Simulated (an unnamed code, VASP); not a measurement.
# Cross-check of SiO2 (amorphous SiO2) between VASP and the unnamed code

Aim: how closely do two programs agree when they are given the same cell, functional and k mesh? Of the first pair: The structure shown is the start of the unnamed-code relaxation below; VASP solves that cell, so the two are compared at the walk's first step.

Program: the unnamed code. Level of theory: plane waves, with VASP 6.6.1 beside it; PBE. Results are calculated unless marked as measured.

## Step 1: Set-up

The cell holds 84 atoms: 28 Si and 56 O. Cell: a = 10.829 Å, b = 10.829 Å, c = 10.829 Å, α = 90.0°, β = 90.0°, γ = 90.0°. As first built, before any earlier steps moved the atoms or strained the cell (in the runner's words): 84 atoms (28 Si, 56 O) placed at random at 2.2 g/cm^3, melted at 5000 K for 10 ps at fixed volume with the Morse and Coulomb pair potential with partial charges (Pedone, Malavasi, Menziani, Cormack and Segre, J. Phys. Chem. B 110, 11780 (2006)). Quenched from 5000 K to 300 K at 50 K/ps and fixed volume, held 5 ps, then minimised at fixed cell.

## Step 2: unnamed code: relaxation, PBE

The unnamed code runs on its default PAW (the set named soft_2) files.

The two programs are compared at the cell with which this relaxation starts, whose forces are those of its first step.

Input file input.yaml:

```yaml
crystal:
  lattice:
    - [10.8288, 0.0, 0.0]
    - [0.0, 10.8288, 0.0]
    - [0.0, 0.0, 10.8288]
  atoms:
    - { symbol: Si, position: [0.18883, 0.63132, 0.08129] }
    - { symbol: Si, position: [0.97969, 0.4128, 0.13703] }
    - { symbol: Si, position: [0.06109, 0.51713, 0.70078] }
    - { symbol: Si, position: [0.55646, 0.32012, 0.49289] }
    - { symbol: Si, position: [0.87094, 0.82974, 0.30613] }
    - { symbol: Si, position: [0.27994, 0.651, 0.82168] }
    - { symbol: Si, position: [0.44227, 0.579, 0.58011] }
    - { symbol: Si, position: [0.26178, 0.55977, 0.33902] }
    - { symbol: Si, position: [0.76361, 0.01458, 0.63529] }
    - { symbol: Si, position: [0.19135, 0.28089, 0.59018] }
    - { symbol: Si, position: [0.67084, 0.1892, 0.85853] }
    - { symbol: Si, position: [0.62966, 0.76961, 0.68737] }
    - { symbol: Si, position: [0.81564, 0.10937, 0.37144] }
    - { symbol: Si, position: [0.02743, 0.08197, 0.71928] }
    - { symbol: Si, position: [0.40904, 0.30794, 0.25129] }
    - { symbol: Si, position: [0.44309, 0.18055, 0.71025] }
    - { symbol: Si, position: [0.628, 0.16063, 0.14634] }
    - { symbol: Si, position: [0.63271, 0.70135, 0.19713] }
    - { symbol: Si, position: [0.06928, 0.05493, 0.94067] }
    - { symbol: Si, position: [0.75244, 0.46946, 0.325] }
    - { symbol: Si, position: [0.40999, 0.90851, 0.82722] }
    - { symbol: Si, position: [0.07407, 0.2238, 0.3371] }
    - { symbol: Si, position: [0.45505, 0.91914, 0.12586] }
    - { symbol: Si, position: [0.23501, 0.08502, 0.17098] }
    - { symbol: Si, position: [0.8688, 0.39093, 0.88226] }
    - { symbol: Si, position: [0.7601, 0.65747, 0.9284] }
    - { symbol: Si, position: [0.98039, 0.81021, 0.03605] }
    - { symbol: Si, position: [0.98118, 0.61151, 0.44947] }
    - { symbol: O, position: [0.69973, 0.69604, 0.79768] }
    - { symbol: O, position: [0.76617, 0.29807, 0.83322] }
    - { symbol: O, position: [0.86295, 0.97208, 0.3362] }
    - { symbol: O, position: [0.93597, 0.80226, 0.1759] }
    - { symbol: O, position: [0.75009, 0.08838, 0.50467] }
    - { symbol: O, position: [0.46244, 0.27723, 0.38633] }
    - { symbol: O, position: [0.9365, 0.19564, 0.38699] }
    - { symbol: O, position: [0.55429, 0.67962, 0.59355] }
    - { symbol: O, position: [0.36979, 0.59129, 0.71282] }
    - { symbol: O, position: [0.17011, 0.09342, 0.036] }
    - { symbol: O, position: [0.09598, 0.17603, 0.63756] }
    - { symbol: O, position: [0.54822, 0.03324, 0.15854] }
    - { symbol: O, position: [0.5122, 0.79114, 0.17916] }
    - { symbol: O, position: [0.7309, 0.1548, 0.25575] }
    - { symbol: O, position: [0.05421, 0.32145, 0.22676] }
    - { symbol: O, position: [0.12917, 0.09919, 0.27415] }
    - { symbol: O, position: [0.28366, 0.60424, 0.96736] }
    - { symbol: O, position: [0.8466, 0.43688, 0.20884] }
    - { symbol: O, position: [0.67968, 0.36948, 0.41371] }
    - { symbol: O, position: [0.11652, 0.75268, 0.0361] }
    - { symbol: O, position: [0.94738, 0.74853, 0.40412] }
    - { symbol: O, position: [0.96446, 0.43977, 0.78065] }
    - { symbol: O, position: [0.99096, 0.15014, 0.8553] }
    - { symbol: O, position: [0.5417, 0.21409, 0.59736] }
    - { symbol: O, position: [0.16886, 0.27171, 0.44185] }
    - { symbol: O, position: [0.68064, 0.68497, 0.05409] }
    - { symbol: O, position: [0.99774, 0.59409, 0.59314] }
    - { symbol: O, position: [0.34626, 0.59567, 0.46034] }
    - { symbol: O, position: [0.40071, 0.04192, 0.75558] }
    - { symbol: O, position: [0.25156, 0.64377, 0.21492] }
    - { symbol: O, position: [0.32057, 0.2466, 0.65582] }
    - { symbol: O, position: [0.11872, 0.9978, 0.8054] }
    - { symbol: O, position: [0.14932, 0.41419, 0.63494] }
    - { symbol: O, position: [0.31764, 0.20589, 0.19664] }
    - { symbol: O, position: [0.31077, 0.79605, 0.81828] }
    - { symbol: O, position: [0.33271, 0.43653, 0.2772] }
    - { symbol: O, position: [0.70402, 0.07836, 0.7598] }
    - { symbol: O, position: [0.7944, 0.51577, 0.92434] }
    - { symbol: O, position: [0.94126, 0.35546, 0.0079] }
    - { symbol: O, position: [0.71579, 0.8744, 0.62422] }
    - { symbol: O, position: [0.64716, 0.56564, 0.26705] }
    - { symbol: O, position: [0.11392, 0.56121, 0.38705] }
    - { symbol: O, position: [0.88622, 0.73628, 0.95047] }
    - { symbol: O, position: [0.0736, 0.52893, 0.10451] }
    - { symbol: O, position: [0.52701, 0.22445, 0.8266] }
    - { symbol: O, position: [0.7319, 0.77914, 0.27892] }
    - { symbol: O, position: [0.9855, 0.95291, 0.99974] }
    - { symbol: O, position: [0.67814, 0.16022, 0.00556] }
    - { symbol: O, position: [0.50336, 0.44592, 0.55693] }
    - { symbol: O, position: [0.53639, 0.28058, 0.16844] }
    - { symbol: O, position: [0.52758, 0.84772, 0.76084] }
    - { symbol: O, position: [0.85888, 0.53469, 0.40873] }
    - { symbol: O, position: [0.14441, 0.60724, 0.78148] }
    - { symbol: O, position: [0.32145, 0.9654, 0.17608] }
    - { symbol: O, position: [0.91163, 0.01952, 0.6621] }
    - { symbol: O, position: [0.43958, 0.9217, 0.975] }
kpoints:
  mp_grid: { grid: [1, 1, 1] }
hamiltonian:
  xc: pbe
scf:
  occupations: { method: fermi_dirac, width: 0.025 }
output:
  forces: true
relax:
  f_tol: 0.04
  max_steps: 250
  cell: {}
```

Run with:

```
$ dft run input.yaml --threads 4 --pin off --max-ram 8192MiB --backend cpu --events-out ev --progress --plain --runs-dir out
```

Numbers of over 12 decimals in the logs are rounded to 6 here.

The log of the run:

```text
Engine: dft, aarch64-unknown-linux-gnu
Pseudopotentials: kind: paw
Pseudopotential: Si, paw, valence charge 4, recommended cutoff 420 eV (normal), Si.paw
Pseudopotential: O, paw, valence charge 6, recommended cutoff 420 eV (normal), O.paw
Functional definition: PBE
  parameter kappa = 0.804
  parameter beta = 0.066725
  exchange = pbe_x(kappa = kappa, mu = beta*pi^2/3)
  correlation = pbe_c(beta = beta)
Crystal: 84 atoms, lattice volume = 1269.817 Å³
Basis set: ecut = 420 eV, 24837 PW (Γ), exchange–correlation on 150×150×150 points (8 copies of the dense FFT grid, shifted against one another)
Bands: 308, of which v1, the nominal top of the filled ones, is band 224 counted from 1 (223 counted from 0)
Symmetry: 1 space group operations
Space group: P1 (ITA 1), of the structure as read, at distance tolerance 1.1e-4 Å
k-points: 1
Non-local potential: Si, projectors of the file, l = 0: 2, l = 1: 2, l = 2: 2
Non-local potential: O, projectors of the file, l = 0: 2, l = 1: 2, l = 2: 1
PAW form: soft (Blöchl's): semilocal exchange-correlation on the pseudo side does not see the compensation charge
PAW one-centre angular grid: Si, 110 points (default); XC on 64 Gauss nodes
PAW one-centre angular grid: O, 110 points (default); XC on 64 Gauss nodes
Initial density: superposition of atomic densities (neutral atoms: chi_scale 0, normalization atom), corrected by the library's trained network
Initial wavefunctions: pseudopotential atomic-orbital guess
Functional: x = pbe(κ = 0.804, μ = 0.219515), c = pbe(β = 0.066725)
SCF iter   1: F=—  HF=-49663.163083 eV  |F-HF|=—  |Δ(HF+E_count)|=         —  Δρ=2.15e-3  dr2=5.78e-2  ethr=1.77e-3  ⟨swp⟩=7.0  Hψ=1540  notcnv=0  defer=48
preconditioner: auto → Resta (q_TF=auto, 2.293 Å⁻¹)  ε∞=2.8  [insulator: Δε(μ)=4.378 eV  Ē_g=16.238 eV  σ=0.025 eV  W_gap=1.00  n_scr=250 (ndim 8)  ℏωp=22.1 eV  f_vac=0.247  D(μ)=0.00/eV (n_scr^D=0)  ε∞_Penn≈2.8  vacuum switching on, ρ_ref=1.9e-2 e/Å³]
SCF iter   2: F=—  HF=-49663.157881 eV  |F-HF|=—  |Δ(HF+E_count)|=   5.20e-3  Δρ=1.02e-3  dr2=9.33e-3  ethr=1.29e-5  ⟨swp⟩=2.0  Hψ=529  notcnv=0  defer=75
SCF iter   3: F=—  HF=-49663.160568 eV  |F-HF|=—  |Δ(HF+E_count)|=   2.69e-3  Δρ=3.83e-4  dr2=1.65e-3  ethr=2.08e-6  ⟨swp⟩=2.0  Hψ=411  notcnv=0  defer=75
SCF iter   4: F=—  HF=-49663.161016 eV  |F-HF|=—  |Δ(HF+E_count)|=   4.48e-4  Δρ=1.06e-4  dr2=1.06e-4  ethr=3.69e-7  ⟨swp⟩=2.0  Hψ=410  notcnv=0  defer=75
SCF iter   5: F=—  HF=-49663.161051 eV  |F-HF|=—  |Δ(HF+E_count)|=   3.49e-5  Δρ=4.78e-5  dr2=1.99e-5  ethr=2.37e-8  ⟨swp⟩=2.0  Hψ=446  notcnv=0  defer=75
SCF iter   6: F=—  HF=-49663.159022 eV  |F-HF|=—  |Δ(HF+E_count)|=   2.03e-3  Δρ=1.10e-5  dr2=9.20e-7  ethr=4.44e-9  ⟨swp⟩=2.0  Hψ=532  notcnv=0  defer=75
SCF iter   7: F=—  HF=-49663.159023 eV  |F-HF|=—  |Δ(HF+E_count)|=   7.70e-7  Δρ=3.28e-6  dr2=1.08e-7  ethr=2.05e-10  ⟨swp⟩=2.0  Hψ=401  notcnv=0  defer=75
SCF iter   8: F=-49663.159023 eV  HF=-49663.159023 eV  |F-HF|=9.40e-9  |Δ(HF+E_count)|=   1.84e-8  Δρ=1.45e-6  dr2=1.97e-8  ethr=2.23e-11  ⟨swp⟩=4.0  Hψ=923  notcnv=0
SCF 1 converged in 8 iterations: F = -49663.159023 eV  dr2 = 1.97e-8
  greatest PAW one-centre occupation: 0.866 electrons in one spin orbital (limit 2), on the O atom at site 74 (counted from 0), in its partial waves of l = 0
relax step   1: F+E_penalty+E_count = -49663.15902269 eV  Δ(F+E_penalty+E_count) = +0.000e0 eV  max|allowed force component| = 3.937e0 eV/Å  Δτ_max = 0.0000 Å  P = +1.608 GPa  Ω = 1269.817 Å³  (8 SCF iters, dr2 threshold 1.00e-7 eV, accepted)
Crystal: 84 atoms, lattice volume = 1267.412 Å³
Basis set: ecut = 420 eV, 24799 PW (Γ), exchange–correlation on 150×150×150 points (8 copies of the dense FFT grid, shifted against one another)
Initial density: handed on by an earlier stage of this run
Initial wavefunctions: those handed on with the density
iter 1 solved again at ethr=4.27e-5 eV; its pass at ethr=3.10e-3 eV (dr2=1.91e-1 eV) is discarded
SCF iter   1: F=—  HF=-49664.625415 eV  |F-HF|=—  |Δ(HF+E_count)|=         —  Δρ=4.72e-3  dr2=1.95e-1  ethr=4.27e-5  ⟨swp⟩=5.0  Hψ=1678  notcnv=0
preconditioner: auto → Resta (q_TF=auto, 2.294 Å⁻¹)  ε∞=2.8  [insulator: Δε(μ)=4.757 eV  Ē_g=16.249 eV  σ=0.025 eV  W_gap=1.00  n_scr=250 (ndim 8)  ℏωp=22.1 eV  f_vac=0.245  D(μ)=0.00/eV (n_scr^D=0)  ε∞_Penn≈2.8]
SCF iter   2: F=—  HF=-49664.583216 eV  |F-HF|=—  |Δ(HF+E_count)|=   4.22e-2  Δρ=2.37e-3  dr2=4.61e-2  ethr=4.27e-5  ⟨swp⟩=3.0  Hψ=595  notcnv=0
SCF iter   3: F=—  HF=-49664.576759 eV  |F-HF|=—  |Δ(HF+E_count)|=   6.46e-3  Δρ=8.01e-4  dr2=6.15e-3  ethr=1.03e-5  ⟨swp⟩=2.0  Hψ=561  notcnv=0
SCF iter   4: F=—  HF=-49664.573464 eV  |F-HF|=—  |Δ(HF+E_count)|=   3.30e-3  Δρ=1.90e-4  dr2=4.03e-4  ethr=1.37e-6  ⟨swp⟩=2.0  Hψ=532  notcnv=0
SCF iter   5: F=—  HF=-49664.573554 eV  |F-HF|=—  |Δ(HF+E_count)|=   9.06e-5  Δρ=6.88e-5  dr2=5.31e-5  ethr=8.99e-8  ⟨swp⟩=2.0  Hψ=476  notcnv=0
[...]
atom  62  O      0.00239335     0.00203561    -0.00028482
  atom  63  O      0.00176853     0.00185851     0.00023575
  atom  64  O     -0.00095559     0.00083300    -0.00025813
  atom  65  O     -0.00010591     0.00029777     0.00110713
  atom  66  O      0.00005055    -0.00211231     0.00069639
  atom  67  O     -0.00060648     0.00186897     0.00094838
  atom  68  O      0.00104803     0.00158477    -0.00048267
  atom  69  O     -0.00046468     0.00016988    -0.00010582
  atom  70  O      0.00254548    -0.00057594     0.00003509
  atom  71  O     -0.00042685     0.00179058    -0.00069955
  atom  72  O      0.00089537     0.00019527    -0.00021508
  atom  73  O      0.00045253     0.00004563     0.00105847
  atom  74  O     -0.00115421    -0.00056271    -0.00090742
  atom  75  O      0.00012353    -0.00160376     0.00187858
  atom  76  O     -0.00006315     0.00026421     0.00048376
  atom  77  O     -0.00046563     0.00182165    -0.00044391
  atom  78  O      0.00118418    -0.00205287    -0.00164766
  atom  79  O     -0.00275581     0.00065629     0.00031128
  atom  80  O      0.00246733     0.00172750     0.00199946
  atom  81  O     -0.00306120    -0.00067501    -0.00118135
  atom  82  O      0.00068614    -0.00070612    -0.00082391
  atom  83  O      0.00038154    -0.00066453    -0.00045981
  atom  84  O      0.00012874     0.00007178     0.00055484
  max |Σ_I F_I| component: 4.39e-5 eV/Å
--- Stress (GPa, compression-positive) ---
       -0.018894       0.002345       0.005569
        0.002344      -0.004394       0.006035
        0.005570       0.006032      -0.021543
  P = ⅓ Tr σ = -0.0149 GPa (-0.149 kbar)
--- Relaxed structure (8 steps of the walk, 8 accepted, 2 SCFs on fresh bases) ---
  F+E_penalty+E_count = -49666.82032634 eV   max|allowed force component| = 6.481e-3 eV/Å   (the final SCF, on the basis selected at the relaxed cell)
  cell:  # Å, volume = 1215.5046 Å³
    - [10.669967, 0.022591, 0.010101]
    - [0.022591, 10.802150, 0.102075]
    - [0.010101, 0.102075, 10.546913]
  atoms:
    - { symbol: Si, position: [0.188184, 0.628965, 0.075412] }
    - { symbol: Si, position: [0.981571, 0.409918, 0.136264] }
    - { symbol: Si, position: [0.060688, 0.521150, 0.704697] }
    - { symbol: Si, position: [0.555055, 0.330103, 0.488382] }
    - { symbol: Si, position: [0.871994, 0.826371, 0.299054] }
    - { symbol: Si, position: [0.280850, 0.655107, 0.819272] }
    - { symbol: Si, position: [0.439204, 0.586140, 0.576941] }
    - { symbol: Si, position: [0.261817, 0.560547, 0.332684] }
    - { symbol: Si, position: [0.770723, 0.00546876, 0.636119] }
    - { symbol: Si, position: [0.188745, 0.279586, 0.599602] }
    - { symbol: Si, position: [0.671698, 0.186731, 0.856046] }
    - { symbol: Si, position: [0.629015, 0.763774, 0.690537] }
    - { symbol: Si, position: [0.822015, 0.100379, 0.366135] }
    - { symbol: Si, position: [0.025780, 0.074333, 0.733097] }
    - { symbol: Si, position: [0.409680, 0.309524, 0.248271] }
    - { symbol: Si, position: [0.452407, 0.174726, 0.702161] }
    - { symbol: Si, position: [0.623964, 0.162497, 0.147709] }
    - { symbol: Si, position: [0.636718, 0.716272, 0.192525] }
    - { symbol: Si, position: [0.060837, 0.044424, 0.949225] }
    - { symbol: Si, position: [0.753378, 0.482023, 0.320813] }
    - { symbol: Si, position: [0.415685, 0.906661, 0.825263] }
    - { symbol: Si, position: [0.074866, 0.221649, 0.344696] }
    - { symbol: Si, position: [0.449853, 0.926145, 0.128486] }
    - { symbol: Si, position: [0.233068, 0.085500, 0.181124] }
    - { symbol: Si, position: [0.858890, 0.397588, 0.890008] }
    - { symbol: Si, position: [0.761425, 0.656931, 0.925422] }
    - { symbol: Si, position: [0.976752, 0.798775, 0.031622] }
    - { symbol: Si, position: [0.985351, 0.615676, 0.443504] }
    - { symbol: O, position: [0.705165, 0.666291, 0.781827] }
    - { symbol: O, position: [0.760636, 0.304772, 0.823500] }
    - { symbol: O, position: [0.885608, 0.974361, 0.312299] }
    - { symbol: O, position: [0.925994, 0.762667, 0.171462] }
    - { symbol: O, position: [0.746182, 0.073917, 0.498442] }
    - { symbol: O, position: [0.453929, 0.272786, 0.390954] }
    - { symbol: O, position: [0.934828, 0.196675, 0.400402] }
    - { symbol: O, position: [0.547557, 0.693765, 0.581542] }
    - { symbol: O, position: [0.370083, 0.585769, 0.715677] }
    - { symbol: O, position: [0.164060, 0.098067, 0.043332] }
    - { symbol: O, position: [0.090703, 0.172513, 0.639846] }
    - { symbol: O, position: [0.545074, 0.035214, 0.170919] }
    - { symbol: O, position: [0.501779, 0.791254, 0.181801] }
    - { symbol: O, position: [0.732880, 0.161423, 0.256317] }
    - { symbol: O, position: [0.064936, 0.317224, 0.224516] }
    - { symbol: O, position: [0.131963, 0.089491, 0.296610] }
    - { symbol: O, position: [0.297348, 0.602208, 0.967289] }
    - { symbol: O, position: [0.846976, 0.437039, 0.207002] }
    - { symbol: O, position: [0.681020, 0.374642, 0.407820] }
    - { symbol: O, position: [0.122757, 0.757539, 0.023876] }
    - { symbol: O, position: [0.958128, 0.761622, 0.409612] }
    - { symbol: O, position: [0.949786, 0.450970, 0.779699] }
    - { symbol: O, position: [0.973324, 0.142440, 0.863829] }
    - { symbol: O, position: [0.558958, 0.215726, 0.594125] }
[...]
- { symbol: O, position: [0.505220, 0.452146, 0.561194] }
    - { symbol: O, position: [0.538103, 0.290830, 0.160274] }
    - { symbol: O, position: [0.544928, 0.837556, 0.790971] }
    - { symbol: O, position: [0.852810, 0.546804, 0.415189] }
    - { symbol: O, position: [0.136587, 0.618398, 0.789796] }
    - { symbol: O, position: [0.314228, 0.957917, 0.194238] }
    - { symbol: O, position: [0.922191, -0.00235994, 0.656771] }
    - { symbol: O, position: [0.426624, 0.938741, 0.975318] }
```

The job ended after 79 s (4 threads of Arm Neoverse V2, shared host; peak memory 1.4 GiB).

The column dr2 measures how far the density is from self-consistency, as an energy; F and HF (Harris–Foulkes) agree once it is small.

(Part 1 of 2 ends here.)

[Lines on the potential files, build, host, timing and source positions are cut from VASP's logs without a mark.]

[Logs are printed without paths, hosts, clocks, repeated set-up lines and the standing remarks that a program may print on its own settings, such as how far it seeks lower states.]

[Hosts, paths, dates, database ids (printed as entryN), source tags and the programs' standing remarks are cut or masked in the printed files.]

[VASP runs that did not converge can be left out without a line of their own.]
